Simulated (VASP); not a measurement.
# ZnAg in VASP: work function with PBE

Aim: the work function of ZnAg with PBE.

All numbers are computed with VASP 6.6.1; they aren't measurements. Logs are shortened: lines on timing, memory, paths and dates and some standing lists are left out, and cuts for length are marked.

## Step 1: The cell of the first run

The cell holds a slab with vacuum, 10 atoms: a = 3.156 Å, b = 4.463 Å, c = 23.927 Å, α = 90.00°, β = 90.00°, γ = 90.00°.

## Step 2: Work function, PBE (the (1 1 0) slab of ZnAg, cut from the database cell, not relaxed)

INCAR reads:

```
  PREC = Accurate
  ENCUT = 520
  EDIFF = 1E-6
  ISMEAR = 0
  SIGMA = 0.05
  LREAL = F
  LASPH = T
  NELM = 60
  ALGO = Normal
  ISIF = 2
  LWAVE = F
  LCHARG = T
  LDIPOL = T
  IDIPOL = 3
  DIPOL = 0.5 0.5 0.500
  GGA = PE
  LELF = T
  LVHAR = T
  LVACPOTAV = T
```

KPOINTS reads:

```
regular mesh
0
Gamma
  8 6 1
```

POSCAR reads:

```
ZnAg
1.0
    3.1560000000      0.0000000000      0.0000000000
    0.0000000000      4.4632580028      0.0000000000
    0.0000000000      0.0000000000     23.9265160057
Zn Ag
5 5
Direct
    0.5000000000      0.0000000000      0.3134597615
    0.5000000000      0.5000000000      0.4067298807
    0.5000000000      0.0000000000      0.5000000000
    0.5000000000      0.5000000000      0.5932701193
    0.5000000000      0.0000000000      0.6865402385
    0.0000000000      0.5000000000      0.3134597615
    0.0000000000      0.0000000000      0.4067298807
    0.0000000000      0.5000000000      0.5000000000
    0.0000000000      0.0000000000      0.5932701193
    0.0000000000      0.5000000000      0.6865402385
```

Potentials or basis: VASP PAW PBE potentials, release 64 (Zn, Ag).

On the command line:

```
$ cat potpaw_PBE.64/Zn/POTCAR potpaw_PBE.64/Ag/POTCAR > POTCAR
$ mpirun -np 1 vasp_std > vasp.out
```

OUTCAR:

```text
PREC = Accurate
   ENCUT = 520
   EDIFF = 1E-6
   ISMEAR = 0
   LREAL = F
   LASPH = T
   NELM = 60
   ISIF = 2
   GGA = PE

 ion  position               nearest neighbor table
   1  0.500  0.000  0.313-   7 2.73   7 2.73   6 2.73   6 2.73   6 2.73   6 2.73
   2  0.500  0.500  0.407-   6 2.73   6 2.73   7 2.73   7 2.73   7 2.73   7 2.73   8 2.73   8 2.73

   3  0.500  0.000  0.500-   8 2.73   8 2.73   8 2.73   8 2.73   7 2.73   9 2.73   9 2.73   7 2.73

   4  0.500  0.500  0.593-  10 2.73  10 2.73   9 2.73   9 2.73   9 2.73   9 2.73   8 2.73   8 2.73

   5  0.500  0.000  0.687-   9 2.73   9 2.73  10 2.73  10 2.73  10 2.73  10 2.73
   6  0.000  0.500  0.313-   2 2.73   2 2.73   1 2.73   1 2.73   1 2.73   1 2.73   7 3.16   7 3.16

   7  0.000  0.000  0.407-   1 2.73   1 2.73   2 2.73   2 2.73   2 2.73   2 2.73   3 2.73   3 2.73
                             6 3.16   6 3.16   8 3.16   8 3.16
   8  0.000  0.500  0.500-   3 2.73   3 2.73   3 2.73   3 2.73   2 2.73   4 2.73   4 2.73   2 2.73
                             9 3.16   7 3.16   7 3.16   9 3.16
   9  0.000  0.000  0.593-   5 2.73   5 2.73   4 2.73   4 2.73   4 2.73   4 2.73   3 2.73   3 2.73
                            10 3.16  10 3.16   8 3.16   8 3.16
  10  0.000  0.500  0.687-   4 2.73   4 2.73   5 2.73   5 2.73   5 2.73   5 2.73   9 3.16   9 3.16

  LATTYP: Found a simple orthorhombic cell.
 ALAT       =     3.1560000000
 B/A-ratio  =     1.4142135624
 C/A-ratio  =     7.5812788358

  Lattice vectors:

 A1 = (   3.1560000000,   0.0000000000,   0.0000000000)
 A2 = (   0.0000000000,   4.4632580028,   0.0000000000)
 A3 = (   0.0000000000,   0.0000000000,  23.9265160057)

Analysis of symmetry for initial positions (statically):
=====================================================================
 Subroutine PRICEL returns:
 Original cell was already a primitive cell.

 Routine SETGRP: Setting up the symmetry group for a
 simple orthorhombic supercell.

 Subroutine GETGRP returns: Found  8 space group operations
 (whereof  8 operations were pure point group operations)
 out of a pool of  8 trial point group operations.

The static configuration has the point symmetry D_2h.

Analysis of symmetry for dynamics (positions and initial velocities):
=====================================================================
 Subroutine PRICEL returns:
 Original cell was already a primitive cell.

 Routine SETGRP: Setting up the symmetry group for a
 simple orthorhombic supercell.

 Subroutine GETGRP returns: Found  8 space group operations
 (whereof  8 operations were pure point group operations)
 out of a pool of  8 trial point group operations.

The dynamic configuration has the point symmetry D_2h.

 Subroutine INISYM returns: Found  8 space group operations
 (whereof  8 operations are pure point group operations),
 and found     1 'primitive' translations

----------------------------------------------------------------------------------------

                                     Primitive cell

  volume of cell :     337.0299

  direct lattice vectors                    reciprocal lattice vectors
     3.156000000  0.000000000  0.000000000     0.316856781  0.000000000  0.000000000
     0.000000000  4.463258003  0.000000000     0.000000000  0.224051578  0.000000000
     0.000000000  0.000000000 23.926516006     0.000000000  0.000000000  0.041794635

  length of vectors
     3.156000000  4.463258003 23.926516006     0.316856781  0.224051578  0.041794635

  position of ions in fractional coordinates (direct lattice)
     0.500000000  0.000000000  0.313459761
     0.500000000  0.500000000  0.406729881
     0.500000000  0.000000000  0.500000000
     0.500000000  0.500000000  0.593270119
     0.500000000  0.000000000  0.686540239
     0.000000000  0.500000000  0.313459761
     0.000000000  0.000000000  0.406729881
     0.000000000  0.500000000  0.500000000
     0.000000000  0.000000000  0.593270119
     0.000000000  0.500000000  0.686540239

  ion indices of the primitive-cell ions
   primitive index   ion index
                 1           1
                 2           2
                 3           3
                 4           4
                 5           5
                 6           6
                 7           7
                 8           8
                 9           9
                10          10

----------------------------------------------------------------------------------------

 KPOINTS: regular mesh

Automatic generation of k-mesh.
 Grid dimensions read from file:
 generate k-points for:    8    6    1

 Generating k-lattice:

  Cartesian coordinates                     Fractional coordinates (reciprocal lattice)
     0.039607098  0.000000000  0.000000000     0.125000000  0.000000000  0.000000000
     0.000000000  0.037341930  0.000000000     0.000000000  0.166666667  0.000000000
     0.000000000  0.000000000  0.041794635     0.000000000  0.000000000  1.000000000

  Length of vectors
     0.039607098  0.037341930  0.041794635

  Shift w.r.t. Gamma in fractional coordinates (k-lattice)
     0.000000000  0.000000000  0.000000000

 Subroutine IBZKPT returns following result:
 ===========================================

 Found     20 irreducible k-points:

 Following reciprocal coordinates:
            Coordinates               Weight
  0.000000  0.000000  0.000000      1.000000
  0.125000  0.000000  0.000000      2.000000
  0.250000  0.000000  0.000000      2.000000
  0.375000  0.000000  0.000000      2.000000
  0.500000  0.000000  0.000000      1.000000
  0.000000  0.166667  0.000000      2.000000
[... 12 lines left out ...]
  0.375000  0.500000  0.000000      2.000000
  0.500000  0.500000  0.000000      1.000000
   k-points           NKPTS =     20   k-points in BZ     NKDIM =     20   number of bands    NBANDS=     69
   number of dos      NEDOS =    301   number of ions     NIONS =     10
   total plane-waves  NPLWV = 155520
   dimension x,y,z NGX =    24 NGY =   36 NGZ =  180
   dimension x,y,z NGXF=    48 NGYF=   72 NGZF=  360
   ions per type =               5   5
   NGX,Y,Z   is equivalent  to a cutoff of  12.64, 13.41, 12.51 a.u.
   NGXF,Y,Z  is equivalent  to a cutoff of  25.28, 26.82, 25.01 a.u.
 SYSTEM =  unknown system
   PREC   = accura    normal or accurate (medium, high low for compatibility)
   ISTART =      0    job   : 0-new  1-cont  2-samecut
   ICHARG =      2    charge: 1-file 2-atom 10-const
   ISPIN  =      1    spin polarized calculation?
   LNONCOLLINEAR =      F non collinear calculations
   LSORBIT =      F    spin-orbit coupling
   LASPH  =      T    aspherical Exc in radial PAW
   ENCUT  =  520.0 eV  38.22 Ry    6.18 a.u.   5.87  8.30 44.49*2*pi/ulx,y,z
   NELM   =     60;   NELMIN=  2; NELMDL= -5     # of ELM steps
   EDIFF  = 0.1E-05   stopping-criterion for ELM
   LREAL  =      F    real-space projection
   EDIFFG = 0.1E-04   stopping-criterion for IOM
   NSW    =      0    number of steps for IOM
   IBRION =     -1    ionic relax: 0-MD 1-quasi-New 2-CG
   NFREE  =      0    steps in history (QN), initial steepest desc. (CG)
   ISIF   =      2    stress and relaxation
   ISYM   =      2    0-nonsym 1-usesym 2-fastsym
   POTIM  = 0.5000    time-step for ionic-motion
   TEBEG  =    0.0;   TEEND  =   0.0 temperature during run
   PSTRESS=    0.0 pullay stress
   NELECT =     115.0000    total number of electrons
   NUPDOWN=      -1.0000    fix difference up-down
   EMIN   =  10.00;   EMAX   =-10.00  energy-range for DOS
   EFERMI =   0.00;   METHOD = LEGACY
   ISMEAR =     0;   SIGMA  =   0.05  broadening in eV -4-tet -1-fermi 0-gaus
   EFERMI_NEDOS =   21; number of points for ismear=-14 and -15
   IALGO  =     38    algorithm
   IMIX   =      4    mixing-type and parameters
     AMIX     =   0.40;   BMIX     =  1.00
     AMIX_MAG =   1.60;   BMIX_MAG =  1.00
  volume/ion in A,a.u.               =      33.70       227.44
  Fermi-wavevector in a.u.,A,eV,Ry     =   1.143979  2.161806 17.805773  1.308687
  Thomas-Fermi vector in A             =   2.280672
   LORBIT       =      0    0 simple, 1 ext, 2 COOP (PROOUT), +10 PAW based schemes
   GGA     = PE    functional components
   LHFCALC =     F    Hartree Fock is set to
   AEXX    =    0.0000 exact exchange contribution
   IVDW    =     0    specifies the selected vdW correction
   LEPSILON=     F    determine dielectric tensor
   LRPA    =     F    only Hartree local field effects (RPA)
 non-spin polarized calculation
 Gauss-broadening in eV      SIGMA  =   0.05
  energy-cutoff  :      520.00
  volume of cell :      337.03
 maximum number of plane-waves:      9128
 NGX is ok and might be reduce to    24
   NGX = 11   NGY = 17   NGZ = 89

 dipolmoment           0.000000      0.000000      0.000000 electrons x Angstroem

 number of electron     115.0000067 magnetization

 dipolmoment           0.000000      0.000000     -0.000000 electrons x Angstroem

 Free energy of the ion-electron system (eV)
  ---------------------------------------------------
  ext. energy  EPLUGINS =         0.00000000
  ---------------------------------------------------
  free energy    TOTEN  =       -18.13433779 eV

  energy without entropy =      -18.13225722  energy(sigma->0) =      -18.13329750

 E-fermi :   0.5822     XC(G=0):  -6.3741

 val. band max:        0.5356834818   @ k =   0.5000   0.3333   0.0000
 cond. band min:       0.6372138798   @ k =   0.3750   0.3333   0.0000
 fundamental gap:      0.1015303980
 Fermi energy:         0.5822165232

 k-point     1 :       0.0000    0.0000    0.0000
  band No.  band energies     occupation
      1      -8.6177      2.00000
      2      -7.7938      2.00000
      3      -7.4192      2.00000
      4      -7.3583      2.00000
      5      -7.3030      2.00000
      6      -7.2989      2.00000
[... 61 lines left out ...]
     68       5.2040      0.00000
     69       6.3114      0.00000

 k-point     2 :       0.1250    0.0000    0.0000
  band No.  band energies     occupation
      1      -8.3688      2.00000
      2      -7.5742      2.00000
      3      -7.3203      2.00000
      4      -7.2925      2.00000
      5      -7.2596      2.00000
      6      -7.2190      2.00000
[... 61 lines left out ...]
     68       5.2560      0.00000
     69       5.5265      0.00000

 k-point     3 :       0.2500    0.0000    0.0000
  band No.  band energies     occupation
      1      -7.6872      2.00000
      2      -7.1856      2.00000
      3      -7.1606      2.00000
      4      -7.1467      2.00000
      5      -7.1019      2.00000
      6      -7.0868      2.00000
[... 1213 lines left out ...]
     68       5.0224      0.00000
     69       5.4564      0.00000

 k-point    20 :       0.5000    0.5000    0.0000
  band No.  band energies     occupation
      1      -7.3768      2.00000
      2      -7.3479      2.00000
      3      -7.3124      2.00000
      4      -7.3065      2.00000
      5      -7.1780      2.00000
      6      -7.1018      2.00000
[... 61 lines left out ...]
     68       4.5711      0.00000
     69       5.0236      0.00000

------------------------ aborting loop because EDIFF is reached ----------------------------------------

  FORCE on cell =-STRESS in cart. coord.  units (eV):
  Direction    XX          YY          ZZ          XY          YZ          ZX
  --------------------------------------------------------------------------------------
  -------------------------------------------------------------------------------------
  Total       -0.0857128     -0.0834675      2.0669997      0.0000000      0.0000000      0.0000000
  in kB       -0.4074628     -0.3967891      9.8261309      0.0000000      0.0000000      0.0000000
  external PRESSURE =       3.0072930 kB  Pullay stress =       0.0000000 kB

 VOLUME and BASIS-vectors are now :
 -----------------------------------------------------------------------------
  energy-cutoff  :      520.00
  volume of cell :      337.03
      direct lattice vectors                 reciprocal lattice vectors
     3.156000000  0.000000000  0.000000000     0.316856781  0.000000000  0.000000000
     0.000000000  4.463258003  0.000000000     0.000000000  0.224051578  0.000000000
     0.000000000  0.000000000 23.926516006     0.000000000  0.000000000  0.041794635

 POSITION                                       TOTAL-FORCE (eV/Angst)
 -----------------------------------------------------------------------------------
      1.57800      0.00000      7.50000         0.000000     -0.000000     -0.211474
      1.57800      2.23163      9.73163         0.000000      0.000000     -0.081740
      1.57800      0.00000     11.96326         0.000000     -0.000000     -0.000000
      1.57800      2.23163     14.19489         0.000000      0.000000      0.081740
      1.57800      0.00000     16.42652         0.000000     -0.000000      0.211474
      0.00000      2.23163      7.50000        -0.000000     -0.000000     -0.105640
      0.00000      0.00000      9.73163         0.000000     -0.000000      0.243758
      0.00000      2.23163     11.96326         0.000000     -0.000000     -0.000000
      0.00000      0.00000     14.19489         0.000000     -0.000000     -0.243758
      0.00000      2.23163     16.42652         0.000000     -0.000000      0.105640
 -----------------------------------------------------------------------------------
    total drift:                                0.000000      0.000000     -0.000000

  FREE ENERGIE OF THE ION-ELECTRON SYSTEM (eV)
  ---------------------------------------------------
  free  energy   TOTEN  =       -18.1343377941 eV

  energy  without entropy=      -18.1322572158  energy(sigma->0) =      -18.13329750

 vacuum level on the upper side and lower side of the slab         5.075         5.075
```

Run time: 9.2 min. Hardware: 1 thread of Intel Xeon Platinum 8488C (Sapphire Rapids), shared host; peak memory 0.6 GiB.

What came out:

```
Free energy                     : -18.1343 eV
Largest force                   : 0.244 eV/Å
Band gap on the k mesh          : none (metal or under the smearing width)
Work function of the upper face : 4.49 eV
Work function of the lower face : 4.49 eV
```

Forces on the atoms (eV/Å):
```
Zn   0.000  0.000 -0.211
Zn   0.000  0.000 -0.082
Zn   0.000  0.000  0.000
Zn   0.000  0.000  0.082
Zn   0.000  0.000  0.211
Ag   0.000  0.000 -0.106
Ag   0.000  0.000  0.244
Ag   0.000  0.000  0.000
Ag   0.000  0.000 -0.244
Ag   0.000  0.000  0.106
```
